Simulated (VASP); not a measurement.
# HfMg3 (Pm-3m) in VASP: reference runs, part 2 of 2

VASP 6.6.1.

**4. Equation of state, PBE, 20.48 Å³/atom (volume scaled by 0.94)**

The input, INCAR:

```
SYSTEM = HfMg3
  ALGO = Normal
  EDIFF = 1E-7
  ENCUT = 520
  GGA = PE
  ISIF = 2
  ISMEAR = -1
  LASPH = .True.
  LCHARG = .False.
  LREAL = .False.
  LWAVE = .False.
  NBANDS = 16
  NELM = 60
  PREC = Accurate
  SIGMA = 0.05
```

The input, KPOINTS:

```
k-points
0
Gamma
  6 6 6
  0 0 0
```

The input, POSCAR:

```
HfMg3
1.0
    4.3428735443      0.0000000000      0.0000000000
    0.0000000000      4.3428735443      0.0000000000
    0.0000000000      0.0000000000      4.3428735443
Hf Mg
1 3
Direct
    0.0000000000      0.0000000000      0.0000000000
    0.0000000000      0.5000000000      0.5000000000
    0.5000000000      0.0000000000      0.5000000000
    0.5000000000      0.5000000000      0.0000000000
```

Potentials or basis: VASP PAW PBE potentials, release 64 (Hf_pv, Mg).

The run is started by

```sh
> cat potpaw_PBE.64/Hf_pv/POTCAR potpaw_PBE.64/Mg/POTCAR > POTCAR
> mpirun -np 1 vasp_std > vasp.out
```

OUTCAR:

```text
SYSTEM = HfMg3
   EDIFF = 1E-7
   ENCUT = 520
   GGA = PE
   ISIF = 2
   ISMEAR = -1
   LASPH = .True.
   LREAL = .False.
   NELM = 60
   PREC = Accurate

 Found     20 irreducible k-points:

 Following reciprocal coordinates:
            Coordinates               Weight
  0.000000  0.000000  0.000000      1.000000
  0.166667  0.000000  0.000000      6.000000
  0.333333  0.000000  0.000000      6.000000
  0.500000  0.000000  0.000000      3.000000
  0.166667  0.166667  0.000000     12.000000
  0.333333  0.166667  0.000000     24.000000
   k-points           NKPTS =     20   k-points in BZ     NKDIM =     20   number of bands    NBANDS=     16
   number of dos      NEDOS =    301   number of ions     NIONS =      4
   total plane-waves  NPLWV =  32768
   dimension x,y,z NGX =    32 NGY =   32 NGZ =   32
   dimension x,y,z NGXF=    64 NGYF=   64 NGZF=   64
   ions per type =               1   3
   NGX,Y,Z   is equivalent  to a cutoff of  12.25, 12.25, 12.25 a.u.
   NGXF,Y,Z  is equivalent  to a cutoff of  24.50, 24.50, 24.50 a.u.
 SYSTEM =  HfMg3
   PREC   = accura    normal or accurate (medium, high low for compatibility)
   ISTART =      0    job   : 0-new  1-cont  2-samecut
   ICHARG =      2    charge: 1-file 2-atom 10-const
   ISPIN  =      1    spin polarized calculation?
   LNONCOLLINEAR =      F non collinear calculations
   LSORBIT =      F    spin-orbit coupling
   LASPH  =      T    aspherical Exc in radial PAW
   ENCUT  =  520.0 eV  38.22 Ry    6.18 a.u.   8.07  8.07  8.07*2*pi/ulx,y,z
   NELM   =     60;   NELMIN=  2; NELMDL= -5     # of ELM steps
   EDIFF  = 0.1E-06   stopping-criterion for ELM
   LREAL  =      F    real-space projection
   EDIFFG = 0.1E-05   stopping-criterion for IOM
   NSW    =      0    number of steps for IOM
   IBRION =     -1    ionic relax: 0-MD 1-quasi-New 2-CG
   NFREE  =      0    steps in history (QN), initial steepest desc. (CG)
   ISIF   =      2    stress and relaxation
   ISYM   =      2    0-nonsym 1-usesym 2-fastsym
   POTIM  = 0.5000    time-step for ionic-motion
   TEBEG  =    0.0;   TEEND  =   0.0 temperature during run
   PSTRESS=    0.0 pullay stress
   NELECT =      16.0000    total number of electrons
   NUPDOWN=      -1.0000    fix difference up-down
   EMIN   =  10.00;   EMAX   =-10.00  energy-range for DOS
   EFERMI =   0.00;   METHOD = LEGACY
   ISMEAR =    -1;   SIGMA  =   0.05  broadening in eV -4-tet -1-fermi 0-gaus
   EFERMI_NEDOS =   21; number of points for ismear=-14 and -15
   IALGO  =     38    algorithm
   IMIX   =      4    mixing-type and parameters
     AMIX     =   0.40;   BMIX     =  1.00
     AMIX_MAG =   1.60;   BMIX_MAG =  1.00
  volume/ion in A,a.u.               =      20.48       138.19
  Fermi-wavevector in a.u.,A,eV,Ry     =   0.949885  1.795022 12.276282  0.902281
  Thomas-Fermi vector in A             =   2.078210
   LORBIT       =      0    0 simple, 1 ext, 2 COOP (PROOUT), +10 PAW based schemes
   GGA     = PE    functional components
   LHFCALC =     F    Hartree Fock is set to
   AEXX    =    0.0000 exact exchange contribution
   IVDW    =     0    specifies the selected vdW correction
   LEPSILON=     F    determine dielectric tensor
   LRPA    =     F    only Hartree local field effects (RPA)
 non-spin polarized calculation
  energy-cutoff  :      520.00
  volume of cell :       81.91
 maximum number of plane-waves:      2272
   NGX = 17   NGY = 17   NGZ = 17

 number of electron      16.0000005 magnetization

 Free energy of the ion-electron system (eV)
  ---------------------------------------------------
  ext. energy  EPLUGINS =         0.00000000
  ---------------------------------------------------
  free energy    TOTEN  =       -13.83368379 eV

  energy without entropy =      -13.80917701  energy(sigma->0) =      -13.82143040

 E-fermi :   3.4107     XC(G=0):  -9.6071

 val. band max:        3.3801286865   @ k =   0.5000   0.5000   0.1667
 cond. band min:       3.4771723614   @ k =   0.5000   0.3333   0.0000
 fundamental gap:      0.0970436749
 Fermi energy:         3.4106781997

 k-point     1 :       0.0000    0.0000    0.0000
  band No.  band energies     occupation
      1     -27.4379      2.00000
      2     -27.4379      2.00000
      3     -27.4379      2.00000
      4      -3.6925      2.00000
      5       2.1321      2.00000
      6       2.1321      2.00000
[... 8 lines left out ...]
     15      10.9037      0.00000
     16      10.9038      0.00000
[... 77 lines left out ...]
 k-point     6 :       0.3333    0.1667    0.0000
  band No.  band energies     occupation
      1     -27.4487      2.00000
      2     -27.4409      2.00000
      3     -27.4371      2.00000
      4      -2.4780      2.00000
      5       0.1205      2.00000
      6       2.0183      2.00000
[... 8 lines left out ...]
     15       9.1363      0.00000
     16       9.8193      0.00000

 [... further k-points ...]
[... 5 lines left out ...]
  --------------------------------------------------------------------------------------
  -------------------------------------------------------------------------------------
  Total        1.9963251      1.9963251      1.9963251      0.0000000     -0.0000000     -0.0000000
  in kB       39.0490340     39.0490340     39.0490340      0.0000000     -0.0000000     -0.0000000
  external PRESSURE =      39.0490340 kB  Pullay stress =       0.0000000 kB

 VOLUME and BASIS-vectors are now :
 -----------------------------------------------------------------------------
  energy-cutoff  :      520.00
  volume of cell :       81.91
      direct lattice vectors                 reciprocal lattice vectors
     4.342873544  0.000000000  0.000000000     0.230262288  0.000000000  0.000000000
     0.000000000  4.342873544  0.000000000     0.000000000  0.230262288  0.000000000
     0.000000000  0.000000000  4.342873544     0.000000000  0.000000000  0.230262288

 POSITION                                       TOTAL-FORCE (eV/Angst)
 -----------------------------------------------------------------------------------
      0.00000      0.00000      0.00000         0.000000      0.000000      0.000000
      0.00000      2.17144      2.17144         0.000000      0.000000      0.000000
      2.17144      0.00000      2.17144         0.000000      0.000000      0.000000
      2.17144      2.17144      0.00000         0.000000      0.000000      0.000000
 -----------------------------------------------------------------------------------
    total drift:                                0.000000      0.000000      0.000000

  FREE ENERGIE OF THE ION-ELECTRON SYSTEM (eV)
  ---------------------------------------------------
  free  energy   TOTEN  =       -13.8336837872 eV

  energy  without entropy=      -13.8091770101  energy(sigma->0) =      -13.82143040
```

It took 16 s on 1 thread of Intel Xeon Platinum 8488C (Sapphire Rapids), shared host; peak memory 0.18 GiB.

Results:

```yaml
Free_energy: -13.8337 eV
Pressure: 3.9 GPa
Band_gap_on_the_k_mesh: none (metal or under the smearing width)
```

**5. Equation of state, PBE, 20.91 Å³/atom (volume scaled by 0.96)**

The input, INCAR:

```
SYSTEM = HfMg3
PREC = Accurate
ENCUT = 520
EDIFF = 1E-7
ISMEAR = -1
SIGMA = 0.05
LREAL = .FALSE.
LASPH = .TRUE.
NELM = 100
ALGO = Normal
ISIF = 2
LWAVE = .FALSE.
LCHARG = .FALSE.
GGA = PE
NBANDS = 16
```

The input, KPOINTS:

```
Automatic mesh
0
G
  6 6 6
  0 0 0
```

The input, POSCAR:

```
HfMg3
1.0
    4.3734581685      0.0000000000      0.0000000000
    0.0000000000      4.3734581685      0.0000000000
    0.0000000000      0.0000000000      4.3734581685
Hf Mg
1 3
Direct
    0.0000000000      0.0000000000      0.0000000000
    0.0000000000      0.5000000000      0.5000000000
    0.5000000000      0.0000000000      0.5000000000
    0.5000000000      0.5000000000      0.0000000000
```

The run is started by

```sh
> cat potpaw_PBE.64/Hf_pv/POTCAR potpaw_PBE.64/Mg/POTCAR > POTCAR
> mpirun -np 1 vasp_std > vasp.out
```

Wall time 19 s (1 thread of Intel Xeon Platinum 8488C (Sapphire Rapids), shared host); peak memory 0.21 GiB.

Results (log left out):

| Item | Value |
| --- | --- |
| Free energy | -13.8683 eV |
| Pressure | 2.5 GPa |
| Band gap on the k mesh | none (metal or under the smearing width) |

**6. Equation of state, PBE, 21.35 Å³/atom (volume scaled by 0.98)**

The input, INCAR:

```
SYSTEM = HfMg3
  ALGO = Normal
  EDIFF = 1E-7
  ENCUT = 520
  GGA = PE
  ISIF = 2
  ISMEAR = -1
  LASPH = .TRUE.
  LCHARG = .FALSE.
  LREAL = .FALSE.
  LWAVE = .FALSE.
  NBANDS = 16
  NELM = 100
  PREC = Accurate
  SIGMA = 0.05
```

The input, KPOINTS:

```
k-points
0
G
  6 6 6
  0 0 0
```

The input, POSCAR:

```
HfMg3
1.0
    4.4036209021      0.0000000000      0.0000000000
    0.0000000000      4.4036209021      0.0000000000
    0.0000000000      0.0000000000      4.4036209021
Hf Mg
1 3
Direct
    0.0000000000      0.0000000000      0.0000000000
    0.0000000000      0.5000000000      0.5000000000
    0.5000000000      0.0000000000      0.5000000000
    0.5000000000      0.5000000000      0.0000000000
```

Potentials or basis: VASP PAW PBE potentials, release 64 (Hf_pv, Mg).

The run is started by

```sh
> cat potpaw_PBE.64/Hf_pv/POTCAR potpaw_PBE.64/Mg/POTCAR > POTCAR
> mpirun -np 1 vasp_std > vasp.out
```

Wall time 21 s (1 thread of Intel Xeon Platinum 8488C (Sapphire Rapids), shared host); peak memory 0.21 GiB.

It converged, with:

```
Free energy            : -13.8878 eV
Pressure               : 1.1 GPa
Band gap on the k mesh : none (metal or under the smearing width)
```

**7. Equation of state, PBE, 22.22 Å³/atom (volume scaled by 1.02)**

The input, INCAR:

```
ALGO     = Normal         # electronic algorithm
EDIFF    = 1E-7           # SCF threshold, eV
ENCUT    = 520            # plane-wave cutoff, eV
GGA      = PE             # functional
ISIF     = 2              # what is computed and relaxed
ISMEAR   = -1             # smearing method
LASPH    = T              # aspherical terms in the spheres
LCHARG   = F              # write CHGCAR
LREAL    = F              # projectors in reciprocal space
LWAVE    = F              # write WAVECAR
NBANDS   = 16             # bands
NELM     = 60             # most SCF steps
PREC     = Accurate       # precision mode
SIGMA    = 0.05           # smearing width, eV
```

The input, KPOINTS:

```
k-points
0
Gamma
  6 6 6
```

The input, POSCAR:

```
HfMg3
1.0
    4.4627369616      0.0000000000      0.0000000000
    0.0000000000      4.4627369616      0.0000000000
    0.0000000000      0.0000000000      4.4627369616
Hf Mg
1 3
Direct
    0.0000000000      0.0000000000      0.0000000000
    0.0000000000      0.5000000000      0.5000000000
    0.5000000000      0.0000000000      0.5000000000
    0.5000000000      0.5000000000      0.0000000000
```

The run is started by

```sh
> cat potpaw_PBE.64/Hf_pv/POTCAR potpaw_PBE.64/Mg/POTCAR > POTCAR
> mpirun -np 1 vasp_std > vasp.out
```

Run time: 20 s. Hardware: 1 thread of Intel Xeon Platinum 8488C (Sapphire Rapids), shared host; peak memory 0.21 GiB.

The run converged. Its results:

```
Free energy            : -13.8872 eV
Pressure               : -1.1 GPa
Band gap on the k mesh : none (metal or under the smearing width)
```

**8. Equation of state, PBE, 22.66 Å³/atom (volume scaled by 1.04)**

The input, INCAR:

```
SYSTEM = HfMg3
PREC = Accurate
ENCUT = 520
EDIFF = 1E-7
ISMEAR = -1
SIGMA = 0.05
LREAL = .FALSE.
LASPH = .TRUE.
NELM = 80
ALGO = Normal
ISIF = 2
LWAVE = .FALSE.
LCHARG = .FALSE.
GGA = PE
NBANDS = 16
```

The input, KPOINTS:

```
regular mesh
0
G
  6 6 6
  0 0 0
```

The input, POSCAR:

```
HfMg3
1.0
    4.4917165851      0.0000000000      0.0000000000
    0.0000000000      4.4917165851      0.0000000000
    0.0000000000      0.0000000000      4.4917165851
Hf Mg
1 3
Direct
    0.0000000000      0.0000000000      0.0000000000
    0.0000000000      0.5000000000      0.5000000000
    0.5000000000      0.0000000000      0.5000000000
    0.5000000000      0.5000000000      0.0000000000
```

The run is started by

```sh
> cat potpaw_PBE.64/Hf_pv/POTCAR potpaw_PBE.64/Mg/POTCAR > POTCAR
> mpirun -np 1 vasp_std > vasp.out
```

Run time: 20 s. Hardware: 1 thread of Intel Xeon Platinum 8488C (Sapphire Rapids), shared host; peak memory 0.22 GiB.

Results (log left out):

```yaml
Free_energy: -13.8695 eV
Pressure: -2.1 GPa
Band_gap_on_the_k_mesh: none (metal or under the smearing width)
```

**9. Equation of state, PBE, 23.09 Å³/atom (volume scaled by 1.06)**

The input, INCAR:

```
SYSTEM = HfMg3
PREC = Accurate ; ENCUT = 520
EDIFF = 1E-7 ; ISMEAR = -1
SIGMA = 0.05 ; LREAL = .False.
LASPH = .True. ; NELM = 60
ALGO = Normal ; ISIF = 2
LWAVE = .False. ; LCHARG = .False.
GGA = PE ; NBANDS = 16
```

The input, KPOINTS:

```
Automatic mesh
0
Gamma
  6 6 6
  0 0 0
```

The input, POSCAR:

```
HfMg3
1.0
    4.5203270162      0.0000000000      0.0000000000
    0.0000000000      4.5203270162      0.0000000000
    0.0000000000      0.0000000000      4.5203270162
Hf Mg
1 3
Direct
    0.0000000000      0.0000000000      0.0000000000
    0.0000000000      0.5000000000      0.5000000000
    0.5000000000      0.0000000000      0.5000000000
    0.5000000000      0.5000000000      0.0000000000
```

Potentials or basis: VASP PAW PBE potentials, release 64 (Hf_pv, Mg).

The run is started by

```sh
> cat potpaw_PBE.64/Hf_pv/POTCAR potpaw_PBE.64/Mg/POTCAR > POTCAR
> mpirun -np 1 vasp_std > vasp.out
```

Wall time 21 s (1 thread of Intel Xeon Platinum 8488C (Sapphire Rapids), shared host); peak memory 0.21 GiB.

It converged, with:

| Item | Value |
| --- | --- |
| Free energy | -13.8417 eV |
| Pressure | -3.0 GPa |
| Band gap on the k mesh | none (metal or under the smearing width) |

**10. Equation of state, PBE**

This step only gathers the single runs of the series.

What came out:

```yaml
Equilibrium_volume: 21.77 Å³/atom
Bulk_modulus: 57 GPa
Pressure_derivative_of_the_bulk_modulus: 3.9
```

Energy against volume, from the lowest point:
```csv
volume (Å³/atom),energy (meV/atom)
20.477,15.00
20.913,6.36
21.349,1.47
21.784,0.00
22.220,1.62
22.656,6.04
23.091,13.00
```

The run has no spin-orbit coupling, so splittings on Hf are missing.

**11. Overview**

```csv
task,cell,gap on the mesh (eV),pressure (GPa)
single point,as given,none,-0.1
single point,"atoms moved at random, drawn with an rms of 0.05 Å",none,0.1
equation of state,as given,-,-
```

Alike in all rows: level PBE; potentials or basis VASP PAW PBE potentials, release 64 (Hf_pv, Mg); no spin polarisation; k mesh 6 × 6 × 6; cutoff (eV) 520; smearing fermi-dirac 0.05 eV.

Absolute energies hang on the potentials; compare differences alone.
